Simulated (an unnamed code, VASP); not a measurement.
**SnTe in two plane-wave programs**

Aim: how closely do two programs agree when they are given the same cell, functional and k mesh? The cell is taken from a series of runs on this material, whose earlier steps may have relaxed, scaled, displaced or heated it; both programs get it as it stands.

Main program and level: unnamed code; plane waves, with VASP 6.6.1 beside it; PBEsol.

## 1. Starting point

It takes space group P2_1 (No. 4, monoclinic). Conventional cell: a = 5.009 Å, b = 7.083 Å, c = 5.009 Å, α = 90.00°, β = 90.00°, γ = 90.00°. Nearest to Sn lie 4 Te at 2.89 to 3.35 Å. Nearest to Te lie 4 Sn at 2.89 to 3.35 Å. Farther neighbours and most contacts between anions are not listed.

## 2. The unnamed code: single point, PBEsol, pair 1

The unnamed code runs on its PAW soft_1 files.

With cell and atoms fixed, the geometry can't cause a difference; cores, projectors, grids and the points listed under the comparison can.

The input, input.yaml:

```yaml
crystal:
  lattice:
    - [0.0, -3.5416960247, -3.5416960247]
    - [0.0, 3.5416960247, -3.5416960247]
    - [7.0833920494, 0.0, 0.0]
  atoms:
    - { symbol: Sn, position: [0.5346497717, 0.4710532988, 0.5] }
    - { symbol: Sn, position: [-0.0346497717, 0.0289467012, 0.0] }
    - { symbol: Te, position: [0.0919322842, 0.576800978, 0.25] }
    - { symbol: Te, position: [0.4080677158, -0.076800978, 0.75] }
kpoints:
  mp_grid: { grid: [8, 8, 6] }
hamiltonian:
  xc: pbesol
  pseudopotentials: { kind: paw, paw: { folder: soft_1 }, xc_functional: pbe }
scf:
  occupations: { method: methfessel_paxton, width: 0.2 }
output:
  forces: true
  stress: true
  eigenvalues: true
```

Started as:

```sh
dft run input.yaml --threads 4 --pin off --max-ram 10240MiB --backend cpu --events-out ev --progress --plain --runs-dir out
```

Numbers of over 12 decimals in the logs are rounded to 6 here.

The program printed:

```text
Engine: dft, x86_64-unknown-linux-gnu
Pseudopotentials: kind: paw
Pseudopotential: Sn, paw, valence charge 14, recommended cutoff 420 eV (normal), soft_1/Sn.paw
Pseudopotential: Te, paw, valence charge 16, recommended cutoff 420 eV (normal), soft_1/Te.paw
Functional definition: PBEsol
  exchange = pbesol_x
  correlation = pbesol_c
Crystal: 4 atoms, lattice volume = 177.703 Å³
Basis set: ecut = 420 eV, 3531 PW (Γ), exchange–correlation on 72×72×96 points (8 copies of the dense FFT grid, shifted against one another)
Bands: 36, of which v1, the nominal top of the filled ones, is band 30 counted from 1 (29 counted from 0)
Symmetry: 2 space group operations
Space group: P21 (ITA 4), of the structure as read, at distance tolerance 5.6e-5 Å
k-points: 136 of 384 (time reversal used)
Non-local potential: Sn, projectors of the file, l = 0: 2, l = 1: 2, l = 2: 2, l = 3: 1
Non-local potential: Te, projectors of the file, l = 0: 2, l = 1: 2, l = 2: 2, l = 3: 1
PAW form: soft (Blöchl's): semilocal exchange-correlation on the pseudo side does not see the compensation charge
PAW frozen core: Sn, regenerated for the run's functional, and the local potential with it (the file was generated under x = pbe(κ = 0.804, μ = 0.219515), c = pbe(β = 0.066725))
PAW frozen core: Te, regenerated for the run's functional, and the local potential with it (the file was generated under x = pbe(κ = 0.804, μ = 0.219515), c = pbe(β = 0.066725))
PAW one-centre angular grid: Sn, 590 points (default); XC on 64 Gauss nodes
PAW one-centre angular grid: Te, 590 points (default); XC on 64 Gauss nodes
Initial density: superposition of atomic densities (chi_scale 0.1, normalization cell, long waves kept (reshape's long-wave potential 0.00 eV rms))
Initial wavefunctions: pseudopotential atomic-orbital guess
Functional: x = pbesol(κ = 0.804, μ = 0.123457), c = pbesol(β = 0.046)
SCF iter   1: F=—  HF=-25702.668376 eV  |F-HF|=—  |Δ(HF+E_count)|=         —  Δρ=1.29e-2  dr2=5.24e-1  ethr=3.10e-3  ⟨swp⟩=7.4  Hψ=20608  notcnv=0
preconditioner: auto → Resta (q_TF=auto, 2.277 Å⁻¹)  ε∞=3.9  [insulator: Δε(μ)=0.236 eV  Ē_g=7.272 eV  σ=0.200 eV  W_gap=0.65  n_scr=36 (ndim 8)  ℏωp=12.5 eV  f_vac=0.120  D(μ)=0.08/eV (n_scr^D=0)  ε∞_Penn≈3.9]
SCF iter   2: F=—  HF=-25702.578206 eV  |F-HF|=—  |Δ(HF+E_count)|=   9.02e-2  S|Δr|=    0.00e0  Δρ=7.33e-3  dr2=1.53e-1  ethr=8.74e-4  ⟨swp⟩=1.3  Hψ=6107  notcnv=0  defer=60
preconditioner: auto → Kerker (q_TF=auto, 2.277 Å⁻¹)  [metal: Δε(μ)=0.118 eV  Ē_g=7.204 eV  σ=0.200 eV  W_gap=0.45  n_scr=36 (ndim 8)  ℏωp=12.5 eV  f_vac=0.130  D(μ)=0.10/eV (n_scr^D=0)]
SCF iter   3: F=—  HF=-25702.553610 eV  |F-HF|=—  |Δ(HF+E_count)|=   2.46e-2  S|Δr|=    0.00e0  Δρ=1.76e-3  dr2=9.98e-3  ethr=2.55e-4  ⟨swp⟩=2.1  Hψ=5609  notcnv=0  defer=60
SCF iter   4: F=—  HF=-25702.555992 eV  |F-HF|=—  |Δ(HF+E_count)|=   2.38e-3  S|Δr|=    0.00e0  Δρ=6.36e-4  dr2=1.47e-3  ethr=1.66e-5  ⟨swp⟩=2.0  Hψ=7335  notcnv=0  defer=60
SCF iter   5: F=—  HF=-25702.556582 eV  |F-HF|=—  |Δ(HF+E_count)|=   5.89e-4  S|Δr|=    0.00e0  Δρ=3.43e-4  dr2=5.27e-4  ethr=2.46e-6  ⟨swp⟩=2.3  Hψ=8417  notcnv=0  defer=60
SCF iter   6: F=—  HF=-25702.557206 eV  |F-HF|=—  |Δ(HF+E_count)|=   6.24e-4  S|Δr|=    0.00e0  Δρ=1.20e-4  dr2=3.41e-5  ethr=8.79e-7  ⟨swp⟩=2.0  Hψ=6140  notcnv=0  defer=60
SCF iter   7: F=—  HF=-25702.557256 eV  |F-HF|=—  |Δ(HF+E_count)|=   5.04e-5  S|Δr|=    0.00e0  Δρ=4.41e-5  dr2=4.74e-6  ethr=5.69e-8  ⟨swp⟩=2.0  Hψ=8951  notcnv=0  defer=81
SCF iter   8: F=—  HF=-25702.557263 eV  |F-HF|=—  |Δ(HF+E_count)|=   7.05e-6  S|Δr|=    0.00e0  Δρ=1.55e-5  dr2=6.54e-7  ethr=7.90e-9  ⟨swp⟩=2.0  Hψ=7548  notcnv=0  defer=87
SCF iter   9: F=-25702.557264 eV  HF=-25702.557264 eV  |F-HF|=5.13e-8  |Δ(HF+E_count)|=   7.60e-7  S|Δr|=    0.00e0  Δρ=4.11e-6  dr2=5.04e-8  ethr=1.67e-10  ⟨swp⟩=11.2  Hψ=23788  notcnv=0
SCF 1 converged in 9 iterations: F = -25702.557264 eV  dr2 = 5.04e-8
  greatest PAW one-centre occupation: 0.998 electrons in one spin orbital (limit 2), on the Te atom at site 3 (counted from 0), in its partial waves of l = 2
SCF converged after 9 iterations
Stability not checked: this state was not tested for a lower state beside it, because cold or Methfessel-Paxton smearing, or corrected tetrahedra, fill the levels in a way that the test cannot read (fill_not_monotonic; see scf.lower_state_search)
Free energy (F): -25702.557264 eV
Harris-Foulkes:  -25702.557264 eV  (|F-HF|=5.13e-8)
Internal energy: -25702.560558 eV  (E = F + TS)
E sigma→0 (E₀):  -25702.558087 eV
Entropy (-TS):   0.003294 eV (0.823 meV/atom)
Fermi energy:    5.409258 eV
Step filling:    the computed levels leave a gap of 0.0467 eV = 0.2 smearing widths at the electron count; against every level under it full and every level over it empty, smearing changes F+E_penalty+E_count by +0.726 meV and its σ→0 estimate by -0.098 meV
--- Per-component energies (eV) ---
  E_band       = -943.861122
  E_kinetic    = 675.457318
  E_local      = -6930.532266  (includes V_loc(G=0)·N_el)
  E_nonlocal   = 431.107487
  E_hartree    = 3338.251004
  E_xc         = -489.666108
  E_vxc        = -360.436217  (∫ρ·V_xc dr)
  E_paw        = -17776.407760  (= ΣΔE_a)
  E_vpaw       = -1435.964743  (= ΣTr[D̂ρ^β])
  E_aug_tail   = 0.000754  (compensation charges beyond the density's cutoff)
  E_ewald      = -4952.090288
  E_core_change = 1.319302  (= ΣΔE_core)
  E_smearing   = 0.003294  (= −TS)
  E_closure    = -0.000000  (closes the sum)
  Σ components = -25702.557264   (vs F -25702.557264, Δ=0.00e0)
--- Forces (eV/Å), atoms counted from 1 ---
  atom   1  Sn     0.11493346    -0.24704191    -0.02980121
  atom   2  Sn     0.11493346     0.24704191     0.02980121
  atom   3  Te    -0.11493702     0.05991840     0.36669347
  atom   4  Te    -0.11493702    -0.05991840    -0.36669347
  max |Σ_I F_I| component: 7.11e-6 eV/Å
--- Stress (GPa, compression-positive) ---
       -0.362002       0.000000       0.000000
        0.000000      -1.436378       0.185588
        0.000000       0.185588      -0.929083
  P = ⅓ Tr σ = -0.9092 GPa (-9.092 kbar)
--- Band table (eV; the first three rows and the last of 136) ---
  k-point 0: bands = [... 26 lower, 3.3546, 3.6267, 3.8801, 4.1644, 5.4488, 6.2130, 6.3003, 7.2574, ... 2 higher]
  k-point 1: bands = [... 26 lower, 3.2681, 3.4268, 4.0459, 4.2686, 5.5033, 6.0630, 6.4374, 7.4618, ... 2 higher]
  k-point 2: bands = [... 26 lower, 2.9950, 3.1176, 4.3573, 4.4448, 5.5405, 5.7984, 6.9408, 7.8423, ... 2 higher]
  k-point 135: bands = [... 26 lower, 2.0645, 2.0645, 5.0194, 5.0194, 6.7607, 6.7607, 7.8772, 7.8772, ... 2 higher]
```

It took 8.9 s on 4 threads of Intel Xeon 6975P-C (Granite Rapids), shared host; peak memory 0.88 GiB.

Reading the cycles: dr2 is the Hartree energy of the density residual (eV), the measure of convergence; HF is the Harris–Foulkes estimate of the energy, which meets the free energy F at convergence.

The run ends at a pressure of -0.91 GPa, with forces up to 0.39 eV/Å.

## 3. VASP: single point, PBEsol, pair 1

The same cell, functional, mesh and smearing now go to VASP, with its own data sets.

Lines of VASP's logs that name or quote its potential files are left out.

The input, INCAR:

```
SYSTEM = SnTe
PREC = Accurate
ENCUT = 500
EDIFF = 1E-06
NELM = 120
ISMEAR = 1
SIGMA = 0.2
LREAL = .FALSE.
ALGO = Normal
GGA = PS
NBANDS = 26
LORBIT = 11
LWAVE = .FALSE.
LCHARG = .FALSE.
ISIF = 2
LASPH = .TRUE.
GGA_COMPAT = .FALSE.
KPAR = 2
```

The input, POSCAR:

```
SnTe
1.0
    0.0000000000     -3.5416960247     -3.5416960247
    0.0000000000      3.5416960247     -3.5416960247
    7.0833920494      0.0000000000      0.0000000000
Sn Te
2 2
Direct
    0.5346497717      0.4710532988      0.5000000000
    0.9653502283      0.0289467012      0.0000000000
    0.0919322842      0.5768009780      0.2500000000
    0.4080677158      0.9231990220      0.7500000000
```

The input, KPOINTS:

```
Automatic mesh
0
Gamma
8 8 6
0 0 0
```

The projector-augmented-wave data sets are Sn_d and Te (PBE family, release 64).

Started as:

```sh
mpirun -np 2 vasp_std
```

The program printed:

```text
[banner, memory and clock lines left out]
running    2 mpi-ranks, on    1 nodes
 distrk:  each k-point on    1 cores,    2 groups
 distr:  one band on    1 cores,    1 groups

 POSCAR found type information on POSCAR SnTe
 POSCAR found :  2 types and       4 ions
|                                                                             |
|               ----> ADVICE to this user running VASP <----                  |
|                                                                             |
|     You enforced a specific xc type in the INCAR file but a different       |
|     [... a line on the potential file left out ...]
|     I HOPE YOU KNOW WHAT YOU ARE DOING!                                     |
|                                                                             |

 LDA part: xc-table for (Slater+PW92), standard interpolation
 POSCAR, INCAR and KPOINTS ok, starting setup
 FFT: planning ... GRIDC
 FFT: planning ... GRID_SOFT
 FFT: planning ... GRID
 WAVECAR not read
 entering main loop
       N       E                     dE             d eps       ncg     rms          rms(c)
DAV:   1     0.308432906404E+03    0.30843E+03   -0.17507E+04  7072   0.163E+03
DAV:   2     0.241433153854E+02   -0.28429E+03   -0.27939E+03  7244   0.378E+02
DAV:   3    -0.137547630386E+02   -0.37898E+02   -0.37187E+02  8854   0.143E+02
DAV:   4    -0.154617071559E+02   -0.17069E+01   -0.17024E+01  7974   0.312E+01
DAV:   5    -0.155262985737E+02   -0.64591E-01   -0.64572E-01 10564   0.635E+00    0.627E+00
DAV:   6    -0.152312123918E+02    0.29509E+00   -0.71309E-01  8580   0.440E+00    0.412E+00
DAV:   7    -0.152195282958E+02    0.11684E-01   -0.24235E-01  8836   0.191E+00    0.114E+00
DAV:   8    -0.152169586981E+02    0.25696E-02   -0.33969E-02  7702   0.113E+00    0.510E-01
DAV:   9    -0.152178383392E+02   -0.87964E-03   -0.46530E-03  7344   0.387E-01    0.738E-02
DAV:  10    -0.152178642550E+02   -0.25916E-04   -0.86032E-04  8194   0.189E-01    0.395E-02
DAV:  11    -0.152180268397E+02   -0.16258E-03   -0.32859E-04  7548   0.860E-02    0.420E-02
DAV:  12    -0.152180402311E+02   -0.13391E-04   -0.73734E-05  8208   0.410E-02    0.121E-02
DAV:  13    -0.152180419173E+02   -0.16863E-05   -0.67003E-06  6652   0.140E-02    0.629E-03
DAV:  14    -0.152180423560E+02   -0.43870E-06   -0.78876E-07  5272   0.548E-03
   1 F= -.15218042E+02 E0= -.15219148E+02  d E =0.331812E-02
```

From OUTCAR (step 3):

```text
ion  position               nearest neighbor table
   1  0.535  0.471  0.500-   3 2.89   4 2.94   4 3.33   3 3.35
   2  0.965  0.029  0.000-   4 2.89   3 2.94   3 3.33   4 3.35
   3  0.092  0.577  0.250-   1 2.89   2 2.94   2 3.33   1 3.35
   4  0.408  0.923  0.750-   2 2.89   1 2.94   1 3.33   2 3.35

  LATTYP: Found a simple tetragonal cell.
 ALAT       =     5.0087145519
 C/A-ratio  =     1.4142135624

 Subroutine GETGRP returns: Found  2 space group operations
 (whereof  1 operations were pure point group operations)

The static configuration has the point symmetry C_1 .
 The point group associated with its full space group is C_2 .

 Found    136 irreducible k-points:

   k-points           NKPTS =    136   k-points in BZ     NKDIM =    136   number of bands    NBANDS=     26

   dimension x,y,z NGX =    40 NGY =   40 NGZ =   54
   dimension x,y,z NGXF=    80 NGYF=   80 NGZF=  108

   ENCUT  =  500.0 eV  36.75 Ry    6.06 a.u.   9.13  9.13 12.91*2*pi/ulx,y,z

   NELECT =      40.0000    total number of electrons

 k-points in reciprocal lattice and weights: Automatic mesh
   0.00000000  0.00000000  0.00000000       0.003
   0.12500000  0.00000000  0.00000000       0.005
   0.00000000  0.12500000  0.00000000       0.005
   0.25000000  0.00000000  0.00000000       0.005
   0.00000000  0.25000000  0.00000000       0.005
   0.37500000  0.00000000  0.00000000       0.005
   0.00000000  0.37500000  0.00000000       0.005
   0.50000000  0.00000000  0.00000000       0.003
   0.00000000  0.50000000  0.00000000       0.003
[...]
-0.37500000  0.50000000  0.50000000       0.005
   0.50000000  0.50000000  0.50000000       0.003

 average (electrostatic) potential at core
       1-103.7218       2-103.7218       3 -90.6551       4 -90.6551

 E-fermi :   3.4762

 k-point     1 :       0.0000    0.0000    0.0000
  band No.  band energies     occupation
    ...
     17       1.4209      2.00000
     18       1.6935      2.00000
     19       1.9472      2.00000
     20       2.2359      2.00000
     21       3.5151      0.67791
     22       4.2745     -0.00000
     23       4.3622     -0.00000
     24       5.3206     -0.00000
     25       6.1454     -0.00000
     26       7.4973      0.00000

 k-point     2 :       0.1250    0.0000    0.0000
  band No.  band energies     occupation
    ...
     16       0.4834      2.00000
     17       1.3986      2.00000
     18       1.6033      2.00000
     19       1.8217      2.00000
     20       2.5424      2.00000
     21       3.7689     -0.05850
     22       4.3755     -0.00000
     23       4.5213     -0.00000
     24       5.3498     -0.00000
     25       6.2201     -0.00000
    ...

 k-point     3 :       0.0000    0.1250    0.0000
  band No.  band energies     occupation
    ...
     16       0.4698      2.00000
     17       1.4045      2.00000
     18       1.5652      2.00000
     19       1.8911      2.00000
     20       2.4979      2.00000
     21       3.7564     -0.06347
     22       4.3592     -0.00000
     23       4.5398     -0.00000
     24       5.3965     -0.00000
     25       6.1973     -0.00000
    ...

  Total       -0.3907037     -1.5613062     -1.0465122      0.0000000      0.2095905      0.0000000
  in kB       -3.5226077    -14.0768284     -9.4354159      0.0000000      1.8896799      0.0000000
  external PRESSURE =      -9.0116173 kB  Pullay stress =       0.0000000 kB

  energy-cutoff  :      500.00
  volume of cell :      177.70
      direct lattice vectors                 reciprocal lattice vectors
     0.000000000 -3.541696025 -3.541696025     0.000000000 -0.141175300 -0.141175300
     0.000000000  3.541696025 -3.541696025     0.000000000  0.141175300 -0.141175300
     7.083392049  0.000000000  0.000000000     0.141175300  0.000000000  0.000000000

 POSITION                                       TOTAL-FORCE (eV/Angst)
 -----------------------------------------------------------------------------------
      3.54170     -0.22524     -3.56189         0.116034     -0.260117     -0.032006
      0.00000     -3.31646     -3.52150         0.116034      0.260117      0.032006
      1.77085      1.71726     -2.36845        -0.116034      0.061577      0.372281
      5.31254      1.82444     -4.71494        -0.116034     -0.061577     -0.372281
 -----------------------------------------------------------------------------------
    total drift:                                0.000057      0.000000      0.000000

  FREE ENERGIE OF THE ION-ELECTRON SYSTEM (eV)
  ---------------------------------------------------
  free  energy   TOTEN  =       -15.2180423560 eV

  energy  without entropy=      -15.2213604771  energy(sigma->0) =      -15.21914840

 total charge
# of ion       s       p       d       tot
------------------------------------------
    1        1.373   0.737   9.966  12.076
    2        1.373   0.737   9.966  12.076
    3        1.386   1.965   0.018   3.370
    4        1.386   1.965   0.018   3.370
--------------------------------------------------
tot          5.519   5.404  19.969  30.891

[... 3 further parts left out ...]
```

The gap is read on the k-mesh alone, so it is an upper bound where the band edges lie off the mesh. The gap is under twice the smearing width, so the edge states are partly filled and the run can't tell a small gap from a semimetal. The PAW data sets were made with PBE, which is usual practice but a small mismatch for other functionals. Methfessel-Paxton smearing is not meant for a cell with a gap.

## 4. Comparison

Known differences besides the potentials themselves: the data sets hold 60 valence electrons in the unnamed code (on its PAW soft_1 files) and 40 in VASP; the cutoff is 420 eV in the unnamed code and 500 eV in VASP; the unnamed code makes its cores anew for this functional, VASP keeps those of its PBE data sets. Total energies have different zeros and are not compared.

The two programs side by side:

```csv
quantity,unnamed code,VASP,difference
pressure (GPa),-0.91,-0.90,-0.01
```

Forces (eV/Å; atoms numbered as in POSCAR):

```csv
atom,"unnamed code x, y, z","VASP x, y, z"
Sn1,"0.115, -0.247, -0.030","0.116, -0.260, -0.032"
Sn2,"0.115, 0.247, 0.030","0.116, 0.260, 0.032"
Te3,"-0.115, 0.060, 0.367","-0.116, 0.062, 0.372"
Te4,"-0.115, -0.060, -0.367","-0.116, -0.062, -0.372"
```

The forces differ by 6.0 meV/Å r.m.s., which is 3.0 % of the r.m.s. force of 0.199 eV/Å (both taken over all components).

## 5. The unnamed code: single point, PBEsol, pair 2

A single point takes one fixed geometry, so differences don't come from the geometry; what else differs is listed under the comparison. This pair takes another cell of the material, with 8 atoms against 4 for the pair before.

The cell is taken from a series of runs on this material, whose earlier steps may have relaxed, scaled, displaced or heated it; both programs get it as it stands.

input.yaml, the sections that differ from step 2:

```yaml
crystal:
  lattice:
    - [0.0, 0.0, -7.0833920494]
    - [7.0833920494, 0.0, 0.0]
    - [3.5416960247, -7.0833920494, -3.5416960247]
  atoms:
    - { symbol: Sn, position: [0.75, 0.25, 0.5] }
    - { symbol: Sn, position: [0.25, 0.75, 0.5] }
    - { symbol: Sn, position: [0.5, 0.5, 0.0] }
    - { symbol: Sn, position: [0.0, 0.0, 0.0] }
    - { symbol: Te, position: [0.375, 0.375, 0.75] }
    - { symbol: Te, position: [0.875, 0.875, 0.75] }
    - { symbol: Te, position: [0.125, 0.625, 0.25] }
    - { symbol: Te, position: [0.625, 0.125, 0.25] }
kpoints:
  mp_grid: { grid: [6, 6, 6] }
# hamiltonian, scf, output: as in step 2
```

Started as:

```sh
dft run input.yaml --threads 4 --pin off --max-ram 10240MiB --backend cpu --events-out ev --progress --plain --runs-dir out
```

The program printed:

```text
[...]
Crystal: 8 atoms, lattice volume = 355.405 Å³
Basis set: ecut = 420 eV, 7019 PW (Γ), exchange–correlation on 96×96×120 points (8 copies of the dense FFT grid, shifted against one another)
Bands: 72, of which v1, the nominal top of the filled ones, is band 60 counted from 1 (59 counted from 0)
Symmetry: 32 space group operations
[...]
k-point 0: bands = [... 56 lower, 3.4143, 4.7478, 5.4387, 5.5864, 5.5864, 6.4329, 6.4330, 6.4330, ... 8 higher]
  k-point 1: bands = [... 56 lower, 3.6488, 4.7489, 5.3547, 5.3547, 5.4862, 6.2723, 6.2773, 6.2773, ... 8 higher]
  k-point 2: bands = [... 56 lower, 4.1413, 4.7281, 4.9424, 4.9424, 5.5823, 5.6711, 5.6711, 5.9596, ... 8 higher]
  k-point 29: bands = [... 56 lower, 3.7898, 3.7898, 4.3345, 4.3345, 7.2329, 7.2329, 7.2384, 7.2384, ... 8 higher]
[key lines of the parts left out:]
SCF converged after 10 iterations
Free energy (F): -51405.175562 eV
Fermi energy:    5.501900 eV
P = ⅓ Tr σ = -0.0048 GPa (-0.048 kbar)
```

Wall time 8 s (4 threads of Intel Xeon 6975P-C (Granite Rapids), shared host); peak memory 1.1 GiB.

The run ends at a pressure of 0.00 GPa.

[end of part 1 of 2]

[Lines on the potential files, build, host, timing and source positions are cut from VASP's logs without a mark.]

[Logs are printed without paths, hosts, clocks, repeated set-up lines and the standing remarks that a program may print on its own settings, such as how far it seeks lower states.]

[Hosts, paths, dates, database ids (printed as entryN), source tags and the programs' standing remarks are cut or masked in the printed files.]

[VASP runs that did not converge can be left out without a line of their own.]
